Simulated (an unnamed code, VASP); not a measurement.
# ZrO2 in two plane-wave programs, part 2 of 2

Wanted: the spread between two codes on one cell, functional and k mesh.

VASP 6.6.1 and the unnamed code.

So far. Step 3 (unnamed code: single point, PBEsol): The run ends at a pressure of -10.76 GPa. Step 6 (unnamed code: single point, LDA): The run ends at a pressure of 4.89 GPa.

## (7) Differences

What differs besides the data sets and the points named for the pairs above, as far as they apply: the two LDA forms differ slightly; the cutoff is 420 eV in the unnamed code and 560 eV in VASP; the unnamed code makes its cores anew for this functional, VASP keeps those of its LDA data sets. Total energies have different zeros and are not compared.

Both answers:

```tsv
quantity	unnamed code	VASP	difference
pressure (GPa)	4.89	5.68	-0.79
gap on the k mesh (eV)	3.393	3.374	+0.019
```

The unnamed code's pressure holds a Pulay correction of 1.01 GPa; VASP's holds none.

## (8) VASP: single point, LDA

A single point gives forces, pressure and levels at one fixed geometry, so differences don't come from the geometry; what else differs is listed under the comparison. The cell compared in this pair holds 33.74 Å³, against 31.20 Å³ for the pair before.

The input asks for a relaxation, which ended at its first step since no free force or stress exceeded the threshold; so it serves as a single point.

Input file INCAR:

```
SYSTEM = ZrO2
PREC = Accurate
ENCUT = 560
EDIFF = 1E-07
NELM = 100
ISMEAR = 0
SIGMA = 0.03
LREAL = .FALSE.
ALGO = Normal
GGA = CA
NBANDS = 18
LASPH = .TRUE.
LORBIT = 11
LWAVE = .FALSE.
LCHARG = .FALSE.
KPAR = 4
IBRION = 2
NSW = 50
ISIF = 4
EDIFFG = -0.003
```

Input file POSCAR:

```
ZrO2
1.0
    0.0000000000      2.5647997363      2.5647997363
    2.5647997363      0.0000000000      2.5647997363
    2.5647997363      2.5647997363      0.0000000000
Zr O
1 2
Direct
    0.0000000000      0.0000000000      0.0000000000
    0.2500000000      0.2500000000      0.2500000000
    0.7500000000      0.7500000000      0.7500000000
```

Input file KPOINTS:

```
Automatic mesh
0
Gamma
8 8 8
0 0 0
```

The projector-augmented-wave data sets are Zr_sv and O (LDA family, release 64).

Started as:

```
mpirun -np 4 vasp_std
```

Numbers of over 12 decimals in the logs are rounded to 6 here.

Log:

```text
[... set-up lines as in an earlier step ...]
 entering main loop
       N       E                     dE             d eps       ncg     rms          rms(c)
DAV:   1     0.186870065798E+03    0.18687E+03   -0.14834E+04  1044   0.144E+03
DAV:   2    -0.281662804999E+02   -0.21504E+03   -0.20978E+03  1298   0.360E+02
DAV:   3    -0.371762896595E+02   -0.90100E+01   -0.89739E+01  1338   0.722E+01
DAV:   4    -0.375329777291E+02   -0.35669E+00   -0.35641E+00  1464   0.112E+01
[...]
DAV:  12    -0.312855569930E+02    0.23938E-04   -0.14245E-04  1092   0.102E-01    0.193E-02
DAV:  13    -0.312855548701E+02    0.21229E-05   -0.74582E-06  1268   0.237E-02    0.256E-03
DAV:  14    -0.312855548706E+02   -0.45702E-09   -0.37065E-07  1142   0.567E-03
   1 F= -.31285555E+02 E0= -.31285555E+02  d E =-.312856E+02
[...]
reached required accuracy - stopping structural energy minimisation
```

From OUTCAR (step 8):

```text
  Total       -2.9376493     -2.9376493     -2.9376493     -0.0000000      0.0000000      0.0000000
  in kB     -139.4826375   -139.4826375   -139.4826375     -0.0000000      0.0000000      0.0000000
  external PRESSURE =    -139.4826375 kB  Pullay stress =       0.0000000 kB

 POSITION                                       TOTAL-FORCE (eV/Angst)
 -----------------------------------------------------------------------------------
      0.00000      0.00000      0.00000        -0.000000      0.000000      0.000000
      1.28240      1.28240      1.28240        -0.000000     -0.000000     -0.000000
      3.84720      3.84720      3.84720         0.000000      0.000000      0.000000
 -----------------------------------------------------------------------------------
    total drift:                                0.000000      0.000000      0.000000

  FREE ENERGIE OF THE ION-ELECTRON SYSTEM (eV)
  ---------------------------------------------------
  free  energy   TOTEN  =       -31.2855548706 eV

  energy  without entropy=      -31.2855548706  energy(sigma->0) =      -31.28555487

[... 2 parts as in an earlier step ...]

[... 2 further parts left out ...]
[key lines of the parts left out:]
E-fermi :   6.9137
```

## (9) the unnamed code: single point, LDA

The same cell, functional (in two slightly different forms), mesh and smearing now go to the unnamed code, which takes its cutoff from its data sets.

The cell is a member of a volume series, scaled by 1.06 from a relaxed one, so a pressure remains.

Input file input.yaml:

```yaml
crystal:
  lattice:
    - [0.0, 2.56479974, 2.56479974]
    - [2.56479974, 0.0, 2.56479974]
    - [2.56479974, 2.56479974, 0.0]
  atoms:
    - { symbol: Zr, position: [0.0, 0.0, 0.0] }
    - { symbol: O, position: [0.25, 0.25, 0.25] }
    - { symbol: O, position: [0.75, 0.75, 0.75] }
hamiltonian:
  xc: lda
  pseudopotentials: { kind: paw }
kpoints:
  mp_grid: { grid: [8, 8, 8] }
scf:
  occupations: { method: gaussian, width: 0.03 }
  n_extra_bands: 4
output:
  forces: true
  stress: true
  eigenvalues: true
  write_density: true
  write_potential: true
  elf: true
  volumetric_format: npy
```

Started as:

```
dft run input.yaml --threads 2 --pin off --max-ram 4608MiB --backend cpu --events-out ev --progress --plain --runs-dir out
```

Log:

```text
[...]
Crystal: 3 atoms, lattice volume = 33.744 Å³
Basis set: ecut = 420 eV, 645 PW (Γ)
Bands: 16, of which v1, the nominal top of the filled ones, is band 12 counted from 1 (11 counted from 0)
Symmetry: 48 space group operations
[...]
k-points: 29 of 512
[...]
--- Band table (eV; the first three rows and the last of 29) ---
  k-point 0: bands = [... 8 lower, 6.2636, 10.8748, 10.8748, 10.8748, 14.5938, 14.5938, 17.6092, 20.5253]
  k-point 1: bands = [... 8 lower, 6.6718, 10.5027, 10.5953, 10.5953, 14.8764, 14.8764, 18.0861, 20.0102]
  k-point 2: bands = [... 8 lower, 7.6335, 9.7651, 10.1076, 10.1076, 15.2788, 15.2788, 17.9781, 19.8894]
  k-point 28: bands = [... 8 lower, 9.0477, 9.0477, 10.0514, 11.2116, 15.6476, 15.7845, 17.5153, 17.5153]
[key lines of the parts left out:]
SCF converged after 6 iterations
Free energy (F): -5193.454647 eV
Fermi energy:    13.001816 eV
P = ⅓ Tr σ = -14.5711 GPa (-145.711 kbar)
```

The job ended after 1.4 s (2 threads of Arm Neoverse N1, shared host; peak memory 0.27 GiB).

The run ends at a pressure of -14.57 GPa.

## (10) Differences

Compared:

```tsv
quantity	unnamed code	VASP	difference
pressure (GPa)	-14.57	-13.95	-0.62
gap on the k mesh (eV)	3.184	3.169	+0.016
```

The unnamed code's pressure holds a Pulay correction of 0.92 GPa; VASP's holds none.

## (11) Summary of results

| Quantity | Value |
| --- | --- |
| difference in gap on the k mesh (single point, PBEsol) | 0.0045 eV |
| difference in gap on the k mesh (single point, LDA, volume scaled by 0.98) | 0.019 eV |
| difference in pressure (single point, LDA) | -0.79 GPa |
| difference in gap on the k mesh (single point, LDA, volume scaled by 1.06) | 0.016 eV |

What this shows: The difference in pressure is -0.79 GPa (single point, LDA), within the 1 GPa picked in this series as the mark of a large difference. 1 further run on this material is not shown. How closely two codes agree says nothing of how well the functional describes the real material.

[Lines on the potential files, build, host, timing and source positions are cut from VASP's logs without a mark.]

[Logs are printed without paths, hosts, clocks, repeated set-up lines and the standing remarks that a program may print on its own settings, such as how far it seeks lower states.]

[Hosts, paths, dates, database ids (printed as entryN), source tags and the programs' standing remarks are cut or masked in the printed files.]
